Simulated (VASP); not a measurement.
# NiPtF6 (R-3) in VASP: single point with r2SCAN

Aim: the single point of NiPtF6 with r2SCAN.

Program: VASP 6.6.1. These are calculated values, not measurements. Logs are shortened: lines on timing, memory, paths and dates and some standing lists are left out, and cuts for length are marked.

## (1) The crystal as given

The structure is trigonal, space group R-3 (No. 148). The conventional cell has a = 4.989 Å, b = 4.989 Å, c = 13.844 Å, α = 90.00°, β = 90.00°, γ = 120.00°. Ni (site symmetry -3) has 6 F at 1.98 Å as nearest neighbours. Around F (site symmetry 1) lie 1 Pt at 1.92 Å and 1 Ni at 1.98 Å. Around Pt (site symmetry -3) lie 6 F at 1.92 Å.

## (2) Single point, r2SCAN

Contents of POSCAR:

```
NiPtF6
1.0
    2.4946341600      1.4402793100      4.6148202000
   -2.4946341600      1.4402793100      4.6148202000
    0.0000000000     -2.8805586200      4.6148202000
Ni F Pt
1 6 1
Direct
    0.5000000000      0.5000000000      0.5000000000
    0.2420000000      0.6270000000      0.8820000000
    0.8820000000      0.2420000000      0.6270000000
    0.6270000000      0.8820000000      0.2420000000
    0.7580000000      0.3730000000      0.1180000000
    0.1180000000      0.7580000000      0.3730000000
    0.3730000000      0.1180000000      0.7580000000
    0.0000000000      0.0000000000      0.0000000000
```

Contents of INCAR.step1:

```
  PREC = Accurate
  ENCUT = 520
  ISMEAR = -5
  SIGMA = 0.1
  LREAL = False
  LASPH = True
  NELM = 100
  LMAXMIX = 4
  GGA = PE
  ALGO = Normal
  EDIFF = 1E-4
  LWAVE = True
  LCHARG = False
```

Contents of INCAR.step2:

```
  PREC = Accurate
  ENCUT = 520
  EDIFF = 1E-7
  ISMEAR = -5
  SIGMA = 0.1
  LREAL = False
  LASPH = True
  NELM = 100
  ALGO = Normal
  ISIF = 2
  LWAVE = False
  LCHARG = False
  LMAXMIX = 4
  METAGGA = R2SCAN
  LMIXTAU = True
  LORBIT = 11
  ISTART = 1
```

Contents of KPOINTS:

```
Automatic mesh
0
Gamma
  5 5 5
```

Potentials or basis: VASP PAW PBE potentials, release 64 (Ni, F, Pt).

Launch:

```bash
cat potpaw_PBE.64/Ni/POTCAR potpaw_PBE.64/F/POTCAR potpaw_PBE.64/Pt/POTCAR > POTCAR
cp INCAR.step1 INCAR
mpirun -np 1 vasp_std > vasp.out
cp INCAR.step2 INCAR
mpirun -np 1 vasp_std > vasp.out
```

OUTCAR:

```text
PREC = Accurate
   ENCUT = 520
   EDIFF = 1E-7
   ISMEAR = -5
   LREAL = False
   LASPH = True
   NELM = 100
   ISIF = 2
   METAGGA = R2SCAN
   LORBIT = 11
   ISTART = 1

 ion  position               nearest neighbor table
   1  0.500  0.500  0.500-   3 1.98   6 1.98   5 1.98   2 1.98   4 1.98   7 1.98
   2  0.242  0.627  0.882-   8 1.92   1 1.98
   3  0.882  0.242  0.627-   8 1.92   1 1.98
   4  0.627  0.882  0.242-   8 1.92   1 1.98
   5  0.758  0.373  0.118-   8 1.92   1 1.98
   6  0.118  0.758  0.373-   8 1.92   1 1.98
   7  0.373  0.118  0.758-   8 1.92   1 1.98
   8  0.000  0.000  0.000-   2 1.92   5 1.92   3 1.92   6 1.92   4 1.92   7 1.92

  LATTYP: Found a trigonal (rhomboedric) cell.
 ALAT       =     5.4400523491
 COS(alpha) =     0.5794300948

  Lattice vectors:

 A1 = (   2.4946341600,   1.4402793100,   4.6148202000)
 A2 = (  -2.4946341600,   1.4402793100,   4.6148202000)
 A3 = (   0.0000000000,  -2.8805586200,   4.6148202000)

Analysis of symmetry for initial positions (statically):
=====================================================================
 Subroutine PRICEL returns:
 Original cell was already a primitive cell.

 Routine SETGRP: Setting up the symmetry group for a
 trigonal (rhombohedral) supercell.

 Subroutine GETGRP returns: Found  6 space group operations
 (whereof  6 operations were pure point group operations)
 out of a pool of 12 trial point group operations.

The static configuration has the point symmetry S_6 .

Analysis of symmetry for dynamics (positions and initial velocities):
=====================================================================
 Subroutine PRICEL returns:
 Original cell was already a primitive cell.

 Routine SETGRP: Setting up the symmetry group for a
 trigonal (rhombohedral) supercell.

 Subroutine GETGRP returns: Found  6 space group operations
 (whereof  6 operations were pure point group operations)
 out of a pool of 12 trial point group operations.

The dynamic configuration has the point symmetry S_6 .

 Subroutine INISYM returns: Found  6 space group operations
 (whereof  6 operations are pure point group operations),
 and found     1 'primitive' translations

----------------------------------------------------------------------------------------

                                     Primitive cell

  volume of cell :      99.4855

  direct lattice vectors                    reciprocal lattice vectors
     2.494634160  1.440279310  4.614820200     0.200430191  0.115718295  0.072231055
    -2.494634160  1.440279310  4.614820200    -0.200430191  0.115718295  0.072231055
     0.000000000 -2.880558620  4.614820200     0.000000000 -0.231436591  0.072231055

  length of vectors
     5.440052349  5.440052349  5.440053625     0.242446511  0.242446511  0.242446326

  position of ions in fractional coordinates (direct lattice)
     0.500000000  0.500000000  0.500000000
     0.242000000  0.627000000  0.882000000
     0.882000000  0.242000000  0.627000000
     0.627000000  0.882000000  0.242000000
     0.758000000  0.373000000  0.118000000
     0.118000000  0.758000000  0.373000000
     0.373000000  0.118000000  0.758000000
     0.000000000  0.000000000  0.000000000

  ion indices of the primitive-cell ions
   primitive index   ion index
                 1           1
                 2           2
                 3           3
                 4           4
                 5           5
                 6           6
                 7           7
                 8           8

----------------------------------------------------------------------------------------

 KPOINTS: Automatic mesh

Automatic generation of k-mesh.
 Grid dimensions read from file:
 generate k-points for:    5    5    5

 Generating k-lattice:

  Cartesian coordinates                     Fractional coordinates (reciprocal lattice)
     0.040086038  0.023143659  0.014446211     0.200000000 -0.000000000  0.000000000
    -0.040086038  0.023143659  0.014446211    -0.000000000  0.200000000  0.000000000
     0.000000000 -0.046287318  0.014446211     0.000000000  0.000000000  0.200000000

  Length of vectors
     0.048489302  0.048489302  0.048489265

  Shift w.r.t. Gamma in fractional coordinates (k-lattice)
     0.000000000  0.000000000  0.000000000

 TETIRR: Found    113 inequivalent tetrahedra from      750

 Subroutine IBZKPT returns following result:
 ===========================================

 Found     23 irreducible k-points:

 Following reciprocal coordinates:
            Coordinates               Weight
  0.000000  0.000000  0.000000      1.000000
  0.200000  0.000000  0.000000      6.000000
  0.400000  0.000000  0.000000      6.000000
  0.200000  0.200000  0.000000      6.000000
  0.400000  0.200000 -0.000000      6.000000
 -0.400000  0.000000 -0.200000      6.000000
[... 15 lines left out ...]
  0.400000  0.400000  0.400000      2.000000
 -0.400000  0.400000  0.400000      6.000000
   k-points           NKPTS =     23   k-points in BZ     NKDIM =     23   number of bands    NBANDS=     37
   number of dos      NEDOS =    301   number of ions     NIONS =      8
   total plane-waves  NPLWV =  64000
   dimension x,y,z NGX =    40 NGY =   40 NGZ =   40
   dimension x,y,z NGXF=    80 NGYF=   80 NGZF=   80
   ions per type =               1   6   1
   NGX,Y,Z   is equivalent  to a cutoff of  12.22, 12.22, 12.22 a.u.
   NGXF,Y,Z  is equivalent  to a cutoff of  24.45, 24.45, 24.45 a.u.
 SYSTEM =  unknown system
   PREC   = accura    normal or accurate (medium, high low for compatibility)
   ISTART =      1    job   : 0-new  1-cont  2-samecut
   ICHARG =      0    charge: 1-file 2-atom 10-const
   ISPIN  =      1    spin polarized calculation?
   LNONCOLLINEAR =      F non collinear calculations
   LSORBIT =      F    spin-orbit coupling
   LASPH  =      T    aspherical Exc in radial PAW
   ENCUT  =  520.0 eV  38.22 Ry    6.18 a.u.  10.11 10.11 10.11*2*pi/ulx,y,z
   NELM   =    100;   NELMIN=  2; NELMDL=  0     # of ELM steps
   EDIFF  = 0.1E-06   stopping-criterion for ELM
   LREAL  =      F    real-space projection
   EDIFFG = 0.1E-05   stopping-criterion for IOM
   NSW    =      0    number of steps for IOM
   IBRION =     -1    ionic relax: 0-MD 1-quasi-New 2-CG
   NFREE  =      0    steps in history (QN), initial steepest desc. (CG)
   ISIF   =      2    stress and relaxation
   ISYM   =      2    0-nonsym 1-usesym 2-fastsym
   POTIM  = 0.5000    time-step for ionic-motion
   TEBEG  =    0.0;   TEEND  =   0.0 temperature during run
   PSTRESS=    0.0 pullay stress
   NELECT =      62.0000    total number of electrons
   NUPDOWN=      -1.0000    fix difference up-down
   EMIN   =  10.00;   EMAX   =-10.00  energy-range for DOS
   EFERMI =   0.00;   METHOD = LEGACY
   ISMEAR =    -5;   SIGMA  =   0.10  broadening in eV -4-tet -1-fermi 0-gaus
   EFERMI_NEDOS =   21; number of points for ismear=-14 and -15
   IALGO  =     38    algorithm
   IMIX   =      4    mixing-type and parameters
     AMIX     =   0.40;   BMIX     =  1.00
     AMIX_MAG =   1.60;   BMIX_MAG =  1.00
  volume/ion in A,a.u.               =      12.44        83.92
  Fermi-wavevector in a.u.,A,eV,Ry     =   1.398360  2.642516 26.604961  1.955409
  Thomas-Fermi vector in A             =   2.521525
   LORBIT       =     11    0 simple, 1 ext, 2 COOP (PROOUT), +10 PAW based schemes
   METAGGA = R2SCAN    functional components
   LHFCALC =     F    Hartree Fock is set to
   AEXX    =    0.0000 exact exchange contribution
   IVDW    =     0    specifies the selected vdW correction
   LEPSILON=     F    determine dielectric tensor
   LRPA    =     F    only Hartree local field effects (RPA)
 non-spin polarized calculation
 Fermi weights with tetrahedron method with Bloechl corrections
  energy-cutoff  :      520.00
  volume of cell :       99.49
 maximum number of plane-waves:      2693
   NGX = 21   NGY = 21   NGZ = 21

 number of electron      62.0000017 magnetization

 Free energy of the ion-electron system (eV)
  ---------------------------------------------------
  ext. energy  EPLUGINS =         0.00000000
  ---------------------------------------------------
  free energy    TOTEN  =       -94.38723107 eV

  energy without entropy =      -94.38723107  energy(sigma->0) =      -94.38723107

 E-fermi :   1.3274     XC(G=0): -10.4628

 val. band max:        1.3411975727   @ k =  -0.4000   0.4000   0.4000
 cond. band min:       1.3018084575   @ k =  -0.4000   0.4000   0.0000
 fundamental gap:     -0.0393891153
 Fermi energy:         1.3274102034

 k-point     1 :       0.0000    0.0000    0.0000
  band No.  band energies     occupation
      1     -24.1066      2.00000
      2     -23.4737      2.00000
      3     -23.4736      2.00000
      4     -23.3071      2.00000
      5     -23.1971      2.00000
      6     -23.1971      2.00000
[... 29 lines left out ...]
     36      12.6229      0.00000
     37      13.4485      0.00000

 k-point     2 :       0.2000    0.0000    0.0000
  band No.  band energies     occupation
      1     -24.0317      2.00000
      2     -23.4918      2.00000
      3     -23.4792      2.00000
      4     -23.3088      2.00000
      5     -23.2536      2.00000
      6     -23.2008      2.00000
[... 29 lines left out ...]
     36      12.2869      0.00000
     37      12.9377      0.00000
[... 798 lines left out ...]
     36       9.7068      0.00000
     37      13.6263      0.00000

 k-point    23 :      -0.4000    0.4000    0.4000
  band No.  band energies     occupation
      1     -23.8138      2.00000
      2     -23.6347      2.00000
      3     -23.4775      2.00000
      4     -23.4060      2.00000
      5     -23.2443      2.00000
      6     -23.2092      2.00000
[... 29 lines left out ...]
     36       9.6120      0.00000
     37      12.4371      0.00000

------------------------ aborting loop because EDIFF is reached ----------------------------------------

  FORCE on cell =-STRESS in cart. coord.  units (eV):
  Direction    XX          YY          ZZ          XY          YZ          ZX
  --------------------------------------------------------------------------------------
  -------------------------------------------------------------------------------------
  Total        2.6643054      2.6643113      2.3747246      0.0000490      0.0000000      0.0000000
  in kB       42.9076727     42.9077684     38.2440800      0.0007892      0.0000000      0.0000000
  external PRESSURE =      41.3531737 kB  Pullay stress =       0.0000000 kB

 VOLUME and BASIS-vectors are now :
 -----------------------------------------------------------------------------
  energy-cutoff  :      520.00
  volume of cell :       99.49
      direct lattice vectors                 reciprocal lattice vectors
     2.494634160  1.440279310  4.614820200     0.200430191  0.115718295  0.072231055
    -2.494634160  1.440279310  4.614820200    -0.200430191  0.115718295  0.072231055
     0.000000000 -2.880558620  4.614820200     0.000000000 -0.231436591  0.072231055

 POSITION                                       TOTAL-FORCE (eV/Angst)
 -----------------------------------------------------------------------------------
      0.00000      0.00000      6.92223         0.000000     -0.000000      0.000000
     -0.96043     -1.28905      8.08055         1.165045      0.265299     -0.830010
      1.59657     -0.18724      8.08055        -0.812278      0.876311     -0.830010
     -0.63613      1.47629      8.08055        -0.352767     -1.141609     -0.830010
      0.96043      1.28905      5.76391        -1.165045     -0.265299      0.830010
     -1.59657      0.18724      5.76391         0.812278     -0.876311      0.830010
      0.63613     -1.47629      5.76391         0.352767      1.141609      0.830010
      0.00000      0.00000      0.00000         0.000000     -0.000000      0.000000
 -----------------------------------------------------------------------------------
    total drift:                                0.000000     -0.000000      0.000000

  FREE ENERGIE OF THE ION-ELECTRON SYSTEM (eV)
  ---------------------------------------------------
  free  energy   TOTEN  =       -94.3872310664 eV

  energy  without entropy=      -94.3872310664  energy(sigma->0) =      -94.38723107

 total charge

# of ion       s       p       d       tot
------------------------------------------
    1        0.276   0.375   8.156   8.806
    2        1.744   4.358   0.000   6.102
    3        1.744   4.358   0.000   6.102
    4        1.744   4.358   0.000   6.102
    5        1.744   4.358   0.000   6.102
    6        1.744   4.358   0.000   6.102
    7        1.744   4.358   0.000   6.102
    8        0.576   0.830   7.829   9.235
--------------------------------------------------
tot         11.314  27.354  15.985  54.653
```

Run time: 5.7 min. Hardware: 1 thread of Intel Xeon Platinum 8375C at 2.90GHz (Ice Lake), shared host; peak memory 0.3 GiB.

Results:

```yaml
Free_energy: -94.3872 eV
Pressure: 4.1 GPa
Largest_force: 1.455 eV/Å
Band_gap_on_the_k_mesh: none (metal or under the smearing width)
Valence_electrons_inside_the_program's_atomic_spheres: Ni 8.81; F 6.10; Pt 9.23
```

Forces in eV/Å, atoms in the order of the input:
```
Ni   0.000  0.000  0.000
F    1.165  0.265 -0.830
F   -0.812  0.876 -0.830
F   -0.353 -1.142 -0.830
F   -1.165 -0.265  0.830
F    0.812 -0.876  0.830
F    0.353  1.142  0.830
Pt   0.000  0.000  0.000
```

Caveat: the PAW data sets were made with another functional, which shifts forces and pressure a little; the run has no spin polarisation; semilocal functionals often make such compounds metallic where correlation or magnetic order opens a gap, which also shifts bond lengths; tetrahedron occupations give inexact forces and stress in metals. Spin-orbit coupling is left out, which matters for the levels of Pt.
